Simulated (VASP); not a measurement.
# CuPd (Pm-3m) in VASP: a series of runs, part 2 of 2

VASP 6.6.1. The steps go on from the part before.

## (3) Single point, PBEsol (11.82 Å³/atom)

This run uses another cell than the first one, of 11.82 Å³/atom.

Input file INCAR:

```
PREC = Accurate
ENCUT = 520
EDIFF = 1E-6
ISMEAR = 0
SIGMA = 0.1
LREAL = False
LASPH = True
NELM = 100
ALGO = Normal
ISIF = 2
LWAVE = False
LCHARG = False
GGA = PS
NBANDS = 18
```

Input file KPOINTS:

```
Automatic mesh
0
Gamma
  14 14 14
```

Input file POSCAR:

```
CuPd
1.0
    2.8698181673      0.0000000000      0.0000000000
    0.0000000000      2.8698181673      0.0000000000
    0.0000000000      0.0000000000      2.8698181673
Cu Pd
1 1
Direct
    0.0000000000      0.0000000000      0.0000000000
    0.5000000000      0.5000000000      0.5000000000
```

Potentials or basis: VASP PAW PBE potentials, release 64 (Cu, Pd).

Run with:

```console
cat potpaw_PBE.64/Cu/POTCAR potpaw_PBE.64/Pd/POTCAR > POTCAR
mpirun -np 1 vasp_std > vasp.out
```

OUTCAR:

```text
PREC = Accurate
   ENCUT = 520
   EDIFF = 1E-6
   ISMEAR = 0
   LREAL = False
   LASPH = True
   NELM = 100
   ISIF = 2
   GGA = PS

 ion  position               nearest neighbor table
   1  0.000  0.000  0.000-   2 2.49   2 2.49   2 2.49   2 2.49   2 2.49   2 2.49   2 2.49   2 2.49

   2  0.500  0.500  0.500-   1 2.49   1 2.49   1 2.49   1 2.49   1 2.49   1 2.49   1 2.49   1 2.49

  LATTYP: Found a simple cubic cell.
 ALAT       =     2.8698181673

  Lattice vectors:

 A1 = (   2.8698181673,   0.0000000000,   0.0000000000)
 A2 = (   0.0000000000,   2.8698181673,   0.0000000000)
 A3 = (   0.0000000000,   0.0000000000,   2.8698181673)

Analysis of symmetry for initial positions (statically):
=====================================================================
 Subroutine PRICEL returns:
 Original cell was already a primitive cell.

 Routine SETGRP: Setting up the symmetry group for a
 simple cubic supercell.

 Subroutine GETGRP returns: Found 48 space group operations
 (whereof 48 operations were pure point group operations)
 out of a pool of 48 trial point group operations.

The static configuration has the point symmetry O_h .

Analysis of symmetry for dynamics (positions and initial velocities):
=====================================================================
 Subroutine PRICEL returns:
 Original cell was already a primitive cell.

 Routine SETGRP: Setting up the symmetry group for a
 simple cubic supercell.

 Subroutine GETGRP returns: Found 48 space group operations
 (whereof 48 operations were pure point group operations)
 out of a pool of 48 trial point group operations.

The dynamic configuration has the point symmetry O_h .

 Subroutine INISYM returns: Found 48 space group operations
 (whereof 48 operations are pure point group operations),
 and found     1 'primitive' translations

----------------------------------------------------------------------------------------

[... 111 lines left out ...]
     AMIX     =   0.40;   BMIX     =  1.00
     AMIX_MAG =   1.60;   BMIX_MAG =  1.00
  volume/ion in A,a.u.               =      11.82        79.75
  Fermi-wavevector in a.u.,A,eV,Ry     =   1.573839  2.974124 33.701198  2.476968
  Thomas-Fermi vector in A             =   2.675063
   LORBIT       =      0    0 simple, 1 ext, 2 COOP (PROOUT), +10 PAW based schemes
   GGA     = PS    functional components
   LHFCALC =     F    Hartree Fock is set to
   AEXX    =    0.0000 exact exchange contribution
   IVDW    =     0    specifies the selected vdW correction
   LEPSILON=     F    determine dielectric tensor
   LRPA    =     F    only Hartree local field effects (RPA)
 non-spin polarized calculation
 Gauss-broadening in eV      SIGMA  =   0.10
  energy-cutoff  :      520.00
  volume of cell :       23.64
 maximum number of plane-waves:       655
 NGX is ok and might be reduce to    24
   NGX = 11   NGY = 11   NGZ = 11

 number of electron      20.9999986 magnetization

 Free energy of the ion-electron system (eV)
  ---------------------------------------------------
  ext. energy  EPLUGINS =         0.00000000
  ---------------------------------------------------
  free energy    TOTEN  =       -10.34414200 eV

  energy without entropy =      -10.33691899  energy(sigma->0) =      -10.34053050

 E-fermi :  10.0368     XC(G=0): -13.8752

 val. band max:       10.0179156130   @ k =   0.3571   0.2857   0.0000
 cond. band min:      10.0421432211   @ k =   0.2857   0.2857   0.0000
 fundamental gap:      0.0242276081
 Fermi energy:        10.0367798044

 k-point     1 :       0.0000    0.0000    0.0000
  band No.  band energies     occupation
      1       1.3088      2.00000
      2       4.6206      2.00000
      3       4.6206      2.00000
      4       7.1698      2.00000
      5       7.1698      2.00000
      6       7.1698      2.00000
[... 481 lines left out ...]
      5       7.2208      2.00000
      6       7.2401      2.00000
[... 10 lines left out ...]
     17      29.9963      0.00000
     18      31.0688      0.00000

 [... further k-points ...]

------------------------ aborting loop because EDIFF is reached ----------------------------------------

  FORCE on cell =-STRESS in cart. coord.  units (eV):
  Direction    XX          YY          ZZ          XY          YZ          ZX
  --------------------------------------------------------------------------------------
  -------------------------------------------------------------------------------------
  Total        3.3391335      3.3391335      3.3391335     -0.0000000      0.0000000     -0.0000000
  in kB      226.3503757    226.3503757    226.3503757     -0.0000000      0.0000000     -0.0000000
  external PRESSURE =     226.3503757 kB  Pullay stress =       0.0000000 kB

 VOLUME and BASIS-vectors are now :
 -----------------------------------------------------------------------------
  energy-cutoff  :      520.00
  volume of cell :       23.64
      direct lattice vectors                 reciprocal lattice vectors
     2.869818167  0.000000000  0.000000000     0.348454133  0.000000000  0.000000000
     0.000000000  2.869818167  0.000000000     0.000000000  0.348454133  0.000000000
     0.000000000  0.000000000  2.869818167     0.000000000  0.000000000  0.348454133

 POSITION                                       TOTAL-FORCE (eV/Angst)
 -----------------------------------------------------------------------------------
      0.00000      0.00000      0.00000         0.000000      0.000000      0.000000
      1.43491      1.43491      1.43491         0.000000      0.000000      0.000000
 -----------------------------------------------------------------------------------
    total drift:                                0.000000      0.000000     -0.000000

  FREE ENERGIE OF THE ION-ELECTRON SYSTEM (eV)
  ---------------------------------------------------
  free  energy   TOTEN  =       -10.3441420018 eV

  energy  without entropy=      -10.3369189925  energy(sigma->0) =      -10.34053050
```

Run time: 63 s. Hardware: 1 thread of Intel Xeon 8259CL, shared host; peak memory 0.18 GiB.

Results:

```yaml
Free_energy: -10.3441 eV
Pressure: 22.6 GPa
Band_gap_on_the_k_mesh: zero (an odd number of electrons rules out a gap without spin polarisation)
```

Caveat: the cell stands under pressure; the PAW data sets were made with another functional, which shifts forces and pressure a little.

## (4) Single point, PBEsol (12.21 Å³/atom)

This run uses another cell than the first one, of 12.21 Å³/atom.

INCAR, as its differences from that of step 3:

```diff
@@ -2,3 +2,3 @@
 ENCUT = 520
-EDIFF = 1E-6
+EDIFF = 1E-7
 ISMEAR = 0
```

KPOINTS is that of step 3.

Input file POSCAR:

```
CuPd
1.0
    2.9010142870      0.0000000000      0.0000000000
    0.0000000000      2.9010142870      0.0000000000
    0.0000000000      0.0000000000      2.9010142870
Cu Pd
1 1
Direct
    0.0000000000      0.0000000000      0.0000000000
    0.5000000000      0.5000000000      0.5000000000
```

Run with:

```console
cat potpaw_PBE.64/Cu/POTCAR potpaw_PBE.64/Pd/POTCAR > POTCAR
mpirun -np 1 vasp_std > vasp.out
```

Run time: 66 s. Hardware: 1 thread of Intel Xeon 8259CL, shared host; peak memory 0.18 GiB.

The run converged. Its results:

* Free energy: -10.4321 eV
* Pressure: 13.7 GPa
* Band gap on the k mesh: zero (an odd number of electrons rules out a gap without spin polarisation)

Levels at points of the mesh, in eV from the Fermi level:
| k point | band 8 | band 9 | band 10 | band 11 | band 12 | band 13 |
| --- | --- | --- | --- | --- | --- | --- |
| (0.00, 0.00, 0.00) | -1.22 | -0.09 | -0.09 | -0.09 | 9.30 | 9.30 |
| (0.50, 0.00, 0.00) | -2.21 | -1.79 | -1.11 | -0.65 | 1.27 | 15.02 |
| (0.50, 0.50, 0.00) | -0.22 | 0.08 | 0.08 | 0.66 | 0.66 | 7.53 |
| (0.50, 0.50, 0.50) | -1.36 | -0.16 | -0.16 | 6.89 | 8.33 | 8.33 |

Caveat: the cell stands under pressure; the PAW data sets were made with another functional, which shifts forces and pressure a little.

## (5) Single point, PBEsol (12.60 Å³/atom)

This run uses another cell than the first one, of 12.60 Å³/atom.

Input file INCAR:

```
PREC = Accurate
ENCUT = 520
EDIFF = 1E-6
ISMEAR = 0
SIGMA = 0.1
LREAL = False
LASPH = True
NELM = 60
ALGO = Normal
ISIF = 2
LWAVE = False
LCHARG = True
GGA = PS
LELF = True
LVHAR = True
NBANDS = 18
```

KPOINTS is that of step 4.

Input file POSCAR:

```
CuPd
1.0
    2.9315535238      0.0000000000      0.0000000000
    0.0000000000      2.9315535238      0.0000000000
    0.0000000000      0.0000000000      2.9315535238
Cu Pd
1 1
Direct
    0.0000000000      0.0000000000      0.0000000000
    0.5000000000      0.5000000000      0.5000000000
```

Potentials or basis: VASP PAW PBE potentials, release 64 (Cu, Pd).

Run with:

```console
cat potpaw_PBE.64/Cu/POTCAR potpaw_PBE.64/Pd/POTCAR > POTCAR
mpirun -np 1 vasp_std > vasp.out
```

OUTCAR:

```text
PREC = Accurate
   ENCUT = 520
   EDIFF = 1E-6
   ISMEAR = 0
   LREAL = False
   LASPH = True
   NELM = 60
   ISIF = 2
   GGA = PS

 ion  position               nearest neighbor table
   1  0.000  0.000  0.000-   2 2.54   2 2.54   2 2.54   2 2.54   2 2.54   2 2.54   2 2.54   2 2.54

   2  0.500  0.500  0.500-   1 2.54   1 2.54   1 2.54   1 2.54   1 2.54   1 2.54   1 2.54   1 2.54

  LATTYP: Found a simple cubic cell.
 ALAT       =     2.9315535238

  Lattice vectors:

 A1 = (   2.9315535238,   0.0000000000,   0.0000000000)
 A2 = (   0.0000000000,   2.9315535238,   0.0000000000)
 A3 = (   0.0000000000,   0.0000000000,   2.9315535238)

Analysis of symmetry for initial positions (statically):
=====================================================================
 Subroutine PRICEL returns:
 Original cell was already a primitive cell.

 Routine SETGRP: Setting up the symmetry group for a
 simple cubic supercell.

 Subroutine GETGRP returns: Found 48 space group operations
 (whereof 48 operations were pure point group operations)
 out of a pool of 48 trial point group operations.

The static configuration has the point symmetry O_h .
[... 159 lines left out ...]

  energy without entropy =      -10.47325083  energy(sigma->0) =      -10.47698036

 E-fermi :   9.0100     XC(G=0): -13.4776

 val. band max:        9.0015272173   @ k =   0.2857   0.2857   0.0000
 cond. band min:       9.0148574661   @ k =   0.4286   0.3571   0.0000
 fundamental gap:      0.0133302489
 Fermi energy:         9.0099998061

 k-point     1 :       0.0000    0.0000    0.0000
  band No.  band energies     occupation
      1       0.7933      2.00000
      2       4.1074      2.00000
      3       4.1074      2.00000
      4       6.4006      2.00000
      5       6.4006      2.00000
      6       6.4006      2.00000
[... 481 lines left out ...]
      5       6.4576      2.00000
      6       6.4725      2.00000
[... 10 lines left out ...]
     17      28.4184      0.00000
     18      29.2321      0.00000

 [... further k-points ...]

------------------------ aborting loop because EDIFF is reached ----------------------------------------

  FORCE on cell =-STRESS in cart. coord.  units (eV):
  Direction    XX          YY          ZZ          XY          YZ          ZX
  --------------------------------------------------------------------------------------
  -------------------------------------------------------------------------------------
  Total        0.9826780      0.9826780      0.9826780      0.0000000      0.0000000     -0.0000000
  in kB       62.4925600     62.4925600     62.4925600      0.0000000      0.0000000     -0.0000000
  external PRESSURE =      62.4925600 kB  Pullay stress =       0.0000000 kB

 VOLUME and BASIS-vectors are now :
 -----------------------------------------------------------------------------
  energy-cutoff  :      520.00
  volume of cell :       25.19
      direct lattice vectors                 reciprocal lattice vectors
     2.931553524  0.000000000  0.000000000     0.341116064  0.000000000  0.000000000
     0.000000000  2.931553524  0.000000000     0.000000000  0.341116064  0.000000000
     0.000000000  0.000000000  2.931553524     0.000000000  0.000000000  0.341116064

 POSITION                                       TOTAL-FORCE (eV/Angst)
 -----------------------------------------------------------------------------------
      0.00000      0.00000      0.00000         0.000000      0.000000      0.000000
      1.46578      1.46578      1.46578         0.000000      0.000000      0.000000
 -----------------------------------------------------------------------------------
    total drift:                                0.000000      0.000000     -0.000000

  FREE ENERGIE OF THE ION-ELECTRON SYSTEM (eV)
  ---------------------------------------------------
  free  energy   TOTEN  =       -10.4807098876 eV

  energy  without entropy=      -10.4732508349  energy(sigma->0) =      -10.47698036
```

OSZICAR:

```text
N       E                     dE             d eps       ncg     rms          rms(c)
DAV:   1     0.115897105542E+03    0.11590E+03   -0.10383E+04  4714   0.170E+03
DAV:   2    -0.763426701164E+01   -0.12353E+03   -0.11555E+03  4366   0.283E+02
DAV:   3    -0.120082843859E+02   -0.43740E+01   -0.42695E+01  4950   0.640E+01
DAV:   4    -0.120790863791E+02   -0.70802E-01   -0.70742E-01  5512   0.650E+00
DAV:   5    -0.120814713158E+02   -0.23849E-02   -0.23848E-02  5806   0.124E+00    0.142E+01
DAV:   6    -0.128321515942E+02   -0.75068E+00   -0.24155E+01  4588   0.162E+02    0.101E+01
DAV:   7    -0.105144531345E+02    0.23177E+01   -0.51756E+00  5540   0.926E+01    0.268E+00
DAV:   8    -0.104915432417E+02    0.22910E-01   -0.28643E-01  5644   0.712E+00    0.191E+00
DAV:   9    -0.104817597176E+02    0.97835E-02   -0.50045E-03  6372   0.851E-01    0.311E-01
DAV:  10    -0.104808773144E+02    0.88240E-03   -0.61837E-03  5046   0.346E+00    0.117E-01
DAV:  11    -0.104807523006E+02    0.12501E-03   -0.44954E-04  6630   0.605E-01    0.539E-02
DAV:  12    -0.104807089036E+02    0.43397E-04   -0.10357E-04  5412   0.472E-01    0.287E-03
DAV:  13    -0.104807098275E+02   -0.92394E-06   -0.11922E-05  4836   0.321E-02    0.256E-03
DAV:  14    -0.104807098876E+02   -0.60105E-07   -0.91240E-08  2382   0.315E-03
   1 F= -.10480710E+02 E0= -.10476980E+02  d E =-.745905E-02
```

stdout:

```text
POSCAR found type information on POSCAR CuPd
 POSCAR found :  2 types and       2 ions
 scaLAPACK will be used
 -----------------------------------------------------------------------------
|                                                                             |
|                                                                             |
|     You enforced a specific xc type in the INCAR file but a different       |
|     I HOPE YOU KNOW WHAT YOU ARE DOING!                                     |
|                                                                             |
 -----------------------------------------------------------------------------

 LDA part: xc-table for (Slater+PW92), standard interpolation
 POSCAR, INCAR and KPOINTS ok, starting setup
 FFT: planning ... GRIDC
 FFT: planning ... GRID_SOFT
 FFT: planning ... GRID
 WAVECAR not read
 entering main loop
```

Run time: 88 s. Hardware: 1 thread of Intel Xeon 8259CL, shared host; peak memory 0.18 GiB.

What came out:

```
Free energy            : -10.4807 eV
Pressure               : 6.2 GPa
Band gap on the k mesh : zero (an odd number of electrons rules out a gap without spin polarisation)
```

Levels at points of the mesh, in eV from the Fermi level:
```tsv
k point	band 7	band 8	band 9	band 10	band 11	band 12	band 13	band 14
(0.00, 0.00, 0.00)	-1.17	-1.17	-0.10	-0.10	-0.10	9.17	9.17	9.17
(0.50, 0.00, 0.00)	-2.11	-2.11	-1.71	-1.06	-0.63	1.22	14.88	16.50
(0.50, 0.50, 0.00)	-1.08	-0.22	0.06	0.06	0.73	0.73	7.26	7.30
(0.50, 0.50, 0.50)	-1.30	-1.30	-0.16	-0.16	6.72	8.18	8.18	8.18
```

Caveat: the cell stands under pressure; the PAW data sets were made with another functional, which shifts forces and pressure a little.

## (6) Summary

```tsv
cell	gap on the mesh (eV)	pressure (GPa)
a = 2.838 Å, 2 atoms	none	33.3
a = 2.870 Å, 2 atoms	none	22.6
a = 2.901 Å, 2 atoms	none	13.7
a = 2.932 Å, 2 atoms	none	6.2
```

Alike in all rows: task single point; level PBEsol; potentials or basis VASP PAW PBE potentials, release 64 (Cu, Pd); no spin polarisation; k mesh 14 × 14 × 14; cutoff (eV) 520; smearing gaussian 0.1 eV.

Caveats: the cell stands under pressure; the PAW data sets were made with another functional, which shifts forces and pressure a little.

Absolute energies hang on the potentials; compare differences alone.
